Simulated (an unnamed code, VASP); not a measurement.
# NiS2: VASP beside the unnamed code, part 2 of 2

Aim: how closely do two programs agree when they are given the same cell, functional and k mesh?  The cell comes out of the VASP series on this material, whose earlier steps may have relaxed, scaled or displaced it; both programs get it as it stands.

VASP 6.6.1 and the unnamed code.

So far: Starting point; VASP: band structure, HSE06.

## 3. The unnamed code: band structure, HSE06

Level of this step: the unnamed code beside VASP: Kohn-Sham DFT, plane waves, HSE06 (unnamed code).

The unnamed code runs on its default PAW (the set named soft_2) files.

The same cell, functional, mesh and smearing now go to the unnamed code, which takes its cutoff from its data sets.

Input file input.yaml:

```yaml
crystal:
  lattice:
    - [1.656735799, 0.95651686, 6.14582]
    - [-1.656735799, 0.95651686, 6.14582]
    - [0.0, -1.913033719, 6.14582]
  atoms:
    - { symbol: Ni, position: [0.0, 0.0, 0.0] }
    - { symbol: S, position: [0.6043289796, 0.6043289796, 0.6043289796] }
    - { symbol: S, position: [0.3956710204, 0.3956710204, 0.3956710204] }
hamiltonian:
  xc: { exchange: pbe, correlation: pbe, exx: { coeff: 0.25, omega: 0.2 } }
  pseudopotentials: { kind: paw }
kpoints:
  mp_grid: { grid: [6, 6, 6] }
  band_path:
    path:
      - [0.0, 0.0, 0.0]
      - [0.42857, 0.0, 0.0]
      - [0.5, 0.10447, -0.10447]
      - [0.68125, 0.5, 0.31875]
      - [0.42857, 0.42857, 0.42857]
      - [0.0, 0.0, 0.0]
      - [0.09755, 0.0, -0.09755]
      - [0.24386, 0.0, -0.24386]
      - [0.29264, 0.0, -0.29264]
      - [0.54531, 0.45469, 0.0]
      - [0.56797, 0.56797, 0.07835]
      - [0.61328, 0.61328, 0.27344]
      - [0.5, 0.0, 0.0]
      - [0.81718, 0.34141, 0.34141]
    npoints: 1
scf:
  occupations: { method: gaussian, width: 0.02 }
  n_extra_bands: 7
output:
  forces: true
  stress: true
  eigenvalues: true
  write_density: true
  write_potential: true
  elf: true
  volumetric_format: npy
```

On the command line:

```sh
$ dft run input.yaml --threads 4 --pin off --max-ram 9216MiB --backend cpu --events-out ev --progress --plain --runs-dir out
```

Numbers of over 12 decimals in the logs are rounded to 6 here.

The program printed:

```text
Warning: output.stress: scf.convergence.dr2_threshold = 1e-7 eV (the SCF's general default) is looser than the 3e-10 eV advised for a printed stress (1e-10 eV for each atom of the cell: 3). What an SCF threshold leaves in a stress goes as its square root, and in the free energy as the threshold itself, and one threshold admits the most on a small cell: [figures from the program's tests cut] Set scf.convergence.dr2_threshold to 3e-10 eV or tighter. The threshold is an SCF's pass mark: one that does not reach it within its budget of iterations ends unconverged, or closes short of it on a stop that the run arms, and scf.convergence.dr2_threshold's page says what that costs each kind of run
Warning: output.stress: scf.exx.energy_threshold = 1e-6 eV is looser than the 3e-8 eV advised for a stress under a hybrid functional (1e-8 eV for each atom of the cell: 3). Every SCF of the exchange loop can meet its threshold on dr2 while the loop round them stops early: no threshold on dr2 bounds what that leaves in the stress. Set scf.exx.energy_threshold to 3e-8 eV or tighter. The threshold is the loop's pass mark: a loop that does not reach it within its budget of cycles ends unconverged, and scf.exx.energy_threshold's page has the law
basis.fft_grid_basis auto: the FFT boxes are laid along the combinations [[1, -1, 0], [0, 1, 0], [0, -1, 1]] of the cell's own vectors, 3.313, 6.437 and 3.313 Å long. The dense box has 24×45×24 points. Along the cell's own vectors, as sized, it would have 45×45×45, 3.52 times as many. Of the 12 symmetry operations that the crystal satisfies within crystal.symmetry.tolerance (time reversal apart; of a slab, those that [...]
scf.n_extra_bands = 7 over 15 filled bands (N_el = 30.0): the run solves 22 bands
Engine: dft, aarch64-unknown-linux-gnu
Pseudopotentials: kind: paw
Pseudopotential: Ni, paw, valence charge 18, recommended cutoff 420 eV (normal), Ni.paw
Pseudopotential: S, paw, valence charge 6, recommended cutoff 420 eV (normal), S.paw
Functional definition: unnamed
  parameter a_1 = 0.25
  parameter omega_1 = 0.2/angstrom
  exchange = pbe_x + (-a_1)*pbe_x_sr(omega_1) + a_1*exact_x_sr(omega_1)
  correlation = pbe_c
Crystal: 3 atoms, lattice volume = 58.436 Å³
Basis set: ecut = 420 eV, 1179 PW (Γ), FFT grids on a1−a2, a2, −a2+a3, exchange–correlation on 48×90×48 points (8 copies of the dense FFT grid, shifted against one another)
Bands: 22, of which v1, the nominal top of the filled ones, is band 15 counted from 1 (14 counted from 0)
Symmetry: 12 space group operations
Space group: R-3m (ITA 166), of the structure as read, at distance tolerance 3.9e-5 Å
k-points: 32 of 216
Non-local potential: Ni, projectors of the file, l = 0: 3, l = 1: 2, l = 2: 3, l = 3: 1
Non-local potential: S, projectors of the file, l = 0: 2, l = 1: 2, l = 2: 2
PAW form: soft (Blöchl's): semilocal exchange-correlation on the pseudo side does not see the compensation charge
PAW frozen core: Ni, regenerated for the run's functional, and the local potential with it (the file was generated under x = pbe(κ = 0.804, μ = 0.219515), c = pbe(β = 0.066725))
PAW frozen core: S, regenerated for the run's functional, and the local potential with it (the file was generated under x = pbe(κ = 0.804, μ = 0.219515), c = pbe(β = 0.066725))
PAW one-centre angular grid: Ni, 590 points (default); XC on 96 Gauss nodes
PAW one-centre angular grid: S, 110 points (default); XC on 64 Gauss nodes
Initial density: superposition of atomic densities (neutral atoms: chi_scale 0, normalization atom), corrected by the library's trained network
Initial wavefunctions: pseudopotential atomic-orbital guess
Functional: x = pbe(κ = 0.804, μ = 0.219515), c = pbe(β = 0.066725), warm-up for x = pbe(κ = 0.804, μ = 0.219515) + 0.25 (exact − pbe) at short range (hse, ω = 0.2 Å⁻¹), c = pbe(β = 0.066725)
SCF iter   1: F=—  HF=-7644.515284 eV  |F-HF|=—  |Δ(HF+E_count)|=         —  Δρ=1.07e-2  dr2=5.15e-2  ethr=1.77e-3  ⟨swp⟩=11.0  Hψ=3710  notcnv=0
preconditioner: auto → none  [insulator: Δε(μ)=0.649 eV  Ē_g=11.158 eV  σ=0.020 eV  W_gap=1.00  n_scr=16 (ndim 8)  ℏωp=22.8 eV  f_vac=0.179  D(μ)=0.00/eV (n_scr^D=0)]
SCF iter   2: F=—  HF=-7644.585225 eV  |F-HF|=—  |Δ(HF+E_count)|=   6.99e-2  Δρ=4.01e-2  dr2=7.62e-1  ethr=1.72e-4  ⟨swp⟩=4.7  Hψ=2289  notcnv=0  defer=4
iter 3 solved again at ethr=7.78e-6 eV; its pass at ethr=1.72e-4 eV (dr2=2.33e-3 eV) is discarded
SCF iter   3: F=—  HF=-7644.510665 eV  |F-HF|=—  |Δ(HF+E_count)|=   7.46e-2  Δρ=2.07e-3  dr2=2.34e-3  ethr=7.78e-6  ⟨swp⟩=3.1  Hψ=3331  notcnv=0  defer=2
SCF iter   4: F=—  HF=-7644.510623 eV  |F-HF|=—  |Δ(HF+E_count)|=   4.19e-5  Δρ=4.80e-4  dr2=9.10e-5  ethr=7.78e-6  ⟨swp⟩=2.6  Hψ=1376  notcnv=0  defer=2
SCF iter   5: F=-7644.510675 eV  HF=-7644.510676 eV  |F-HF|=5.33e-7  |Δ(HF+E_count)|=   5.29e-5  Δρ=1.64e-4  dr2=8.43e-6  ethr=3.03e-7  ⟨swp⟩=3.1  Hψ=1499  notcnv=0  defer=1
SCF 1 stopped early in 5 iterations: F = -7644.510675 eV  dr2 = 8.43e-6
  greatest PAW one-centre occupation: 1.000 electrons in one spin orbital (limit 2), on the Ni atom at site 0 (counted from 0), in its partial waves of l = 0
Initial density: handed on by an earlier stage of this run
Initial wavefunctions: those handed on with the density
[...]
SCF 2 stopped early in 11 iterations: F = -7643.499915 eV  dr2 = 2.79e-7
  Residual-converged pass: ⟨swp⟩=3.6  Hψ=1596  notcnv=0  max |occ|·‖R‖ = 6.6e-6 eV (tolerance 6.7e-6 eV)  dr2=2.83e-7  dr2_onsite=3.14e-8  max |Δocc| = 0.0e0
  greatest PAW one-centre occupation: 1.001 electrons in one spin orbital (limit 2), on the Ni atom at site 0 (counted from 0), in its partial waves of l = 1
hybrid outer 1: dexx = +5.155e-2 eV, tail = 1.28e-4 eV
Exchange kernel: α = 0.2500, screened, ω = 0.2000 Å⁻¹, Wigner–Seitz truncation, v(0) = 1128.3494 eV·Å³, q-mesh 6×6×6, nearest image of the exchange supercell L = 19.88 Å, pair-density grid 20×45×20, without the augmentation charges, whose exchange is taken in its separable form by FFT convolution over the k-point mesh (the finest that the files' search goes to), smooth part of the exact exchange by density-matrix convolution
Frozen-core exchange: fock
SCF iter   1: F=—  HF=-7643.499883 eV  |F-HF|=—  |Δ(HF+E_count)|=         —  Δρ=1.08e-4  dr2=2.22e-6  ethr=2.14e-6  ⟨swp⟩=3.0  Hψ=1456  notcnv=0
preconditioner: auto → none  [insulator: Δε(μ)=1.155 eV  Ē_g=13.140 eV  σ=0.020 eV  W_gap=1.00  n_scr=16 (ndim 8)  ℏωp=22.8 eV  f_vac=0.182  D(μ)=0.00/eV (n_scr^D=0)]
SCF iter   2: F=—  HF=-7643.499888 eV  |F-HF|=—  |Δ(HF+E_count)|=   4.77e-6  Δρ=1.58e-4  dr2=1.20e-5  ethr=6.02e-9  ⟨swp⟩=4.0  Hψ=1986  notcnv=0
SCF iter   3: F=—  HF=-7643.499888 eV  |F-HF|=—  |Δ(HF+E_count)|=   6.94e-7  Δρ=9.99e-5  dr2=3.85e-6  ethr=6.02e-9  ⟨swp⟩=4.0  Hψ=1633  notcnv=0
SCF iter   4: F=—  HF=-7643.499887 eV  |F-HF|=—  |Δ(HF+E_count)|=   4.81e-7  Δρ=5.42e-5  dr2=1.14e-6  ethr=6.02e-9  ⟨swp⟩=2.0  Hψ=1184  notcnv=0
SCF iter   5: F=—  HF=-7643.499887 eV  |F-HF|=—  |Δ(HF+E_count)|=   1.76e-7  Δρ=1.04e-5  dr2=4.53e-8  ethr=3.66e-9  ⟨swp⟩=2.0  Hψ=1188  notcnv=0  defer=1
SCF iter   6: F=-7643.499887 eV  HF=-7643.499887 eV  |F-HF|=1.67e-9  |Δ(HF+E_count)|=  2.08e-10  Δρ=1.58e-6  dr2=1.52e-9  ethr=1.41e-10  ⟨swp⟩=3.7  Hψ=1598  notcnv=0  defer=7
SCF 3 converged in 6 iterations: F = -7643.499887 eV  dr2 = 1.52e-9
  Residual-converged pass: ⟨swp⟩=4.0  Hψ=1981  notcnv=0  max |occ|·‖R‖ = 5.4e-7 eV (tolerance 5.4e-7 eV)  dr2=1.49e-9  dr2_onsite=7.35e-10  max |Δocc| = 0.0e0
hybrid outer 2: dexx = +2.054e-6 eV, tail = 1.48e-7 eV, Δε = 4.37e-3 eV (about 1.94e-4 eV left of the loop's levels), ΔF = 5.14e-3 eV/Å (tail 1.80e-3)
Exchange kernel: α = 0.2500, screened, ω = 0.2000 Å⁻¹, Wigner–Seitz truncation, v(0) = 1128.3494 eV·Å³, q-mesh 6×6×6, nearest image of the exchange supercell L = 19.88 Å, pair-density grid 20×45×20, without the augmentation charges, whose exchange is taken in its separable form by FFT convolution over the k-point mesh (the finest that the files' search goes to), smooth part of the exact exchange by density-matrix convolution
Frozen-core exchange: fock
SCF iter   1: F=—  HF=-7643.499887 eV  |F-HF|=—  |Δ(HF+E_count)|=         —  Δρ=7.96e-6  dr2=3.90e-8  ethr=2.47e-9  ⟨swp⟩=5.3  Hψ=1624  notcnv=0
preconditioner: auto → none  [insulator: Δε(μ)=1.154 eV  Ē_g=13.140 eV  σ=0.020 eV  W_gap=1.00  n_scr=16 (ndim 8)  ℏωp=22.8 eV  f_vac=0.182  D(μ)=0.00/eV (n_scr^D=0)]
SCF iter   2: F=—  HF=-7643.499887 eV  |F-HF|=—  |Δ(HF+E_count)|=   3.14e-8  Δρ=2.05e-5  dr2=2.11e-7  ethr=1.17e-10  ⟨swp⟩=4.2  Hψ=1650  notcnv=0
SCF iter   3: F=—  HF=-7643.499887 eV  |F-HF|=—  |Δ(HF+E_count)|=   2.18e-8  Δρ=2.52e-6  dr2=2.13e-9  ethr=1.17e-10  ⟨swp⟩=3.4  Hψ=1430  notcnv=0
SCF iter   4: F=-7643.499887 eV  HF=-7643.499887 eV  |F-HF|=1.66e-10  |Δ(HF+E_count)|=  2.26e-10  Δρ=5.78e-7  dr2=1.84e-10  ethr=6.36e-12  ⟨swp⟩=3.2  Hψ=1318  notcnv=0  defer=7
SCF 4 converged in 4 iterations: F = -7643.499887 eV  dr2 = 1.84e-10
  Residual-converged pass: ⟨swp⟩=3.0  Hψ=1627  notcnv=0  max |occ|·‖R‖ = 8.9e-7 eV (tolerance 9.3e-7 eV)  dr2=1.96e-10  dr2_onsite=4.34e-11  max |Δocc| = 0.0e0
hybrid outer 3: dexx = +6.025e-9 eV, tail = 4.95e-10 eV, Δε = 3.80e-4 eV (about 3.19e-5 eV left of the loop's levels), ΔF = 1.01e-4 eV/Å (tail 1.86e-4)
NSCF: frozen V_eff on 14 k-points
hybrid SCF converged: 3 outer / 21 inner (+5 warm-up), last move |dexx| = 6.03e-9 eV, tail = 4.95e-10 eV
Stability not checked: this state was not tested for a lower state beside it, because the functional holds exact exchange (a hybrid, or Hartree-Fock), whose exchange loop this test does not read (fock_operator; see scf.lower_state_search)
Free energy (F): -7643.499887 eV
Frozen-core exchange: fock
Harris-Foulkes:  -7643.499887 eV  (|F-HF|=1.66e-10)
Internal energy: -7643.499887 eV  (E = F + TS)
E sigma→0 (E₀):  -7643.499887 eV
Fermi energy:    6.842604 eV
--- Per-component energies (eV) ---
  E_band       = -581.527229
  E_kinetic    = 495.100383
  E_local      = -6864.387205  (includes V_loc(G=0)·N_el)
  E_nonlocal   = 689.697949
  E_hartree    = 2994.858777
  E_xc         = -224.288485
  E_vxc        = -227.949836  (∫ρ·V_xc dr)
  E_exx        = -118.263391  (= α·E_x^exact, valence–valence)
  E_paw        = -2763.474242  (= ΣΔE_a)
  E_vpaw       = -427.181064  (= ΣTr[D̂ρ^β])
  E_aug_tail   = 0.000547  (compensation charges beyond the density's cutoff)
  E_ewald      = -1852.341104
  E_core_change = -0.403114  (= ΣΔE_core)
  E_smearing   = -0.000000  (= −TS)
  E_closure    = -0.000001  (closes the sum)
  Σ components = -7643.499887   (vs F -7643.499887, Δ=9.09e-13)
--- Forces (eV/Å), atoms counted from 1 ---
  atom   1  Ni     0.00000000     0.00000000     0.00000000
  atom   2  S      0.00000000    -0.00000000    -0.23359432
  atom   3  S     -0.00000000     0.00000000     0.23359432
  max |Σ_I F_I| component: 4.73e-30 eV/Å
--- Stress (GPa, compression-positive) ---
       -0.164996      -0.000000      -0.000000
       -0.000000      -0.164996       0.000000
       -0.000000       0.000000       2.229165
  P = ⅓ Tr σ = 0.6331 GPa (6.331 kbar)
--- Band table (eV; the first three rows and the last of 32) ---
  k-point 0: bands = [... 11 lower, 3.2076, 5.9519, 6.0484, 6.0484, 8.6774, 8.6774, 13.3042, 13.3848, ... 3 higher]
  k-point 1: bands = [... 11 lower, 3.0215, 4.5542, 5.4528, 6.2654, 7.5663, 8.5897, 13.6531, 14.3523, ... 3 higher]
  k-point 2: bands = [... 11 lower, 2.5545, 3.2835, 4.1812, 4.8568, 7.9538, 8.5372, 12.5232, 14.2241, ... 3 higher]
  k-point 31: bands = [... 11 lower, 3.7128, 4.6899, 6.0888, 6.0888, 8.6312, 8.6312, 12.8183, 15.0576, ... 3 higher]
```

Wall time 3.3 min (4 threads of Arm Neoverse N1, shared host); peak memory 2.2 GiB.

## 4. Differences

Known differences besides the PAW data sets themselves: exact exchange at q = 0 is treated differently, which shows on coarse meshes; VASP keeps PBE cores, the unnamed code makes them for the functional; the data sets hold 30 valence electrons in the unnamed code (default PAW (the set named soft_2) files) and 22 in VASP; the cutoff is 420 eV in the unnamed code and 400 eV in VASP; VASP takes a coarser grid for exact exchange (PRECFOCK = Fast). Total energies have different zeros and are not compared.

Both answers:

| quantity | unnamed code | VASP | difference |
| --- | --- | --- | --- |
| pressure (GPa) | 0.63 | 0.04 | +0.60 |
| gap over the path points (eV) | 0.876 | 0.831 | +0.045 |

Forces (eV/Å; atoms numbered as in POSCAR):

| atom | unnamed code x, y, z | VASP x, y, z |
| --- | --- | --- |
| Ni1 | 0.000, 0.000, 0.000 | 0.000, 0.000, 0.000 |
| S2 | 0.000, 0.000, -0.234 | 0.000, 0.000, -0.181 |
| S3 | 0.000, 0.000, 0.234 | 0.000, 0.000, 0.181 |

Levels at points of the path, from each program's valence-band top (eV; 4 filled, then empty):

| k (reciprocal lattice) | unnamed code | VASP |
| --- | --- | --- |
| 0.000 0.000 0.000 | -3.10 -0.36 -0.26 -0.26 2.37 2.37 6.99 | -3.14 -0.35 -0.25 -0.25 2.31 2.31 7.03 |
| 0.429 0.000 0.000 | -3.96 -3.13 -2.79 -2.24 1.94 2.22 5.82 | -3.98 -3.17 -2.78 -2.26 1.90 2.17 5.84 |
| 0.500 0.104 -0.104 | -4.03 -3.92 -2.68 -2.67 1.18 1.84 7.07 | -4.04 -3.94 -2.71 -2.69 1.13 1.80 7.08 |
| 0.681 0.500 0.319 | -3.86 -2.55 -2.48 -1.15 1.30 1.58 7.29 | -3.87 -2.56 -2.50 -1.16 1.26 1.55 7.29 |
| 0.429 0.429 0.429 | -2.65 -1.53 -0.23 -0.23 2.32 2.32 6.52 | -2.69 -1.53 -0.21 -0.21 2.27 2.27 6.56 |
| 0.000 0.000 0.000 | -3.10 -0.36 -0.26 -0.26 2.37 2.37 6.99 | -3.14 -0.35 -0.25 -0.25 2.31 2.31 7.03 |
| 0.098 0.000 -0.098 | -3.31 -1.69 -1.05 0.00 1.52 1.98 7.63 | -3.34 -1.69 -1.05 0.00 1.48 1.94 7.61 |
| 0.244 0.000 -0.244 | -4.15 -3.36 -3.21 -1.65 0.88 2.05 7.68 | -4.17 -3.38 -3.24 -1.67 0.83 2.01 7.69 |
| 0.293 0.000 -0.293 | -4.15 -3.67 -3.18 -2.39 1.01 1.78 7.55 | -4.17 -3.67 -3.21 -2.42 0.96 1.74 7.56 |
| 0.545 0.455 0.000 | -4.16 -3.62 -2.93 -2.13 1.71 1.99 6.72 | -4.17 -3.64 -2.95 -2.14 1.67 1.94 6.75 |

The forces differ by 25 meV/Å r.m.s., which is 29.1 % of the r.m.s. force of 0.09 eV/Å (both taken over all components). Among the levels compared (up to four filled and three empty ones at each point), filled levels agree within 40 meV and empty ones within 51 meV. The unnamed code's pressure holds a Pulay correction of 0.07 GPa; VASP's holds none.

## 5. What moves the difference

The difference is large enough to ask for its cause, so further runs change the set-up of one program at a time, as the table lists.

| run | r.m.s. force difference (meV/Å) |
| --- | --- |
| as above | 25 |
| cores kept as stored, as VASP does | 23 |

## 6. Results

| Property | Result |
| --- | --- |
| r.m.s. force difference (band structure, HSE06) | 25 meV/Å |
| difference in pressure (band structure, HSE06) | 0.60 GPa |
| difference in gap over the path points (band structure, HSE06) | 0.045 eV |

In words: The r.m.s. force difference is 25 meV/Å (band structure, HSE06), beyond the 12 meV/Å picked in this series as the mark of a large difference. For band structure, HSE06: no further run halves the r.m.s. force difference; only the unnamed code's side was varied. 2 further runs on this material are not shown. How closely two codes agree says nothing of how well the functional describes the real material.

[Lines on the potential files, build, host, timing and source positions are cut from VASP's logs without a mark.]

[Logs are printed without paths, hosts, clocks, repeated set-up lines and the standing remarks that a program may print on its own settings, such as how far it seeks lower states.]

[Hosts, paths, dates, database ids (printed as entryN), source tags and the programs' standing remarks are cut or masked in the printed files.]
